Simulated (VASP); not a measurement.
MgSc, 2 atoms in the cell. Symmetry: Pm-3m, No. 221, cubic system. Conventional cell: a = 3.596 Å, b = 3.596 Å, c = 3.596 Å, α = 90.00°, β = 90.00°, γ = 90.00°. Around Mg (site symmetry m-3m) lie 8 Sc at 3.11 Å. Around Sc (site symmetry m-3m) lie 8 Mg at 3.11 Å. The cell comes from a database or a generator and needn't be the stable form of this composition.

* Program: VASP 6.6.1
* Task: single point
* Functional: PBE
* Potentials or basis: VASP PAW PBE potentials, release 64 (Mg, Sc_sv)
* Cutoff: 520 eV
* k mesh: 6 × 6 × 6
* Occupations: gaussian, width 0.1 eV
* Spin: no spin polarisation
* Dipole correction: no
* Further INCAR settings: ALGO = Normal; EDIFF = 1e-06; NBANDS = 14

Potentials or basis: VASP PAW PBE potentials, release 64 (Mg, Sc_sv).

Run with:

```sh
$ cat potpaw_PBE.64/Mg/POTCAR potpaw_PBE.64/Sc_sv/POTCAR > POTCAR
$ mpirun -np 1 vasp_std > vasp.out
```

Hardware: 1 thread of AMD EPYC 9R14 (Zen 4) (shared host).

Task: How long does it take, and how much memory?

Result: Wall time 9.8 s on 1 thread of AMD EPYC 9R14 (Zen 4), on a shared host, peak memory 0.13 GiB. Counts: scf iterations 12, k points 20.
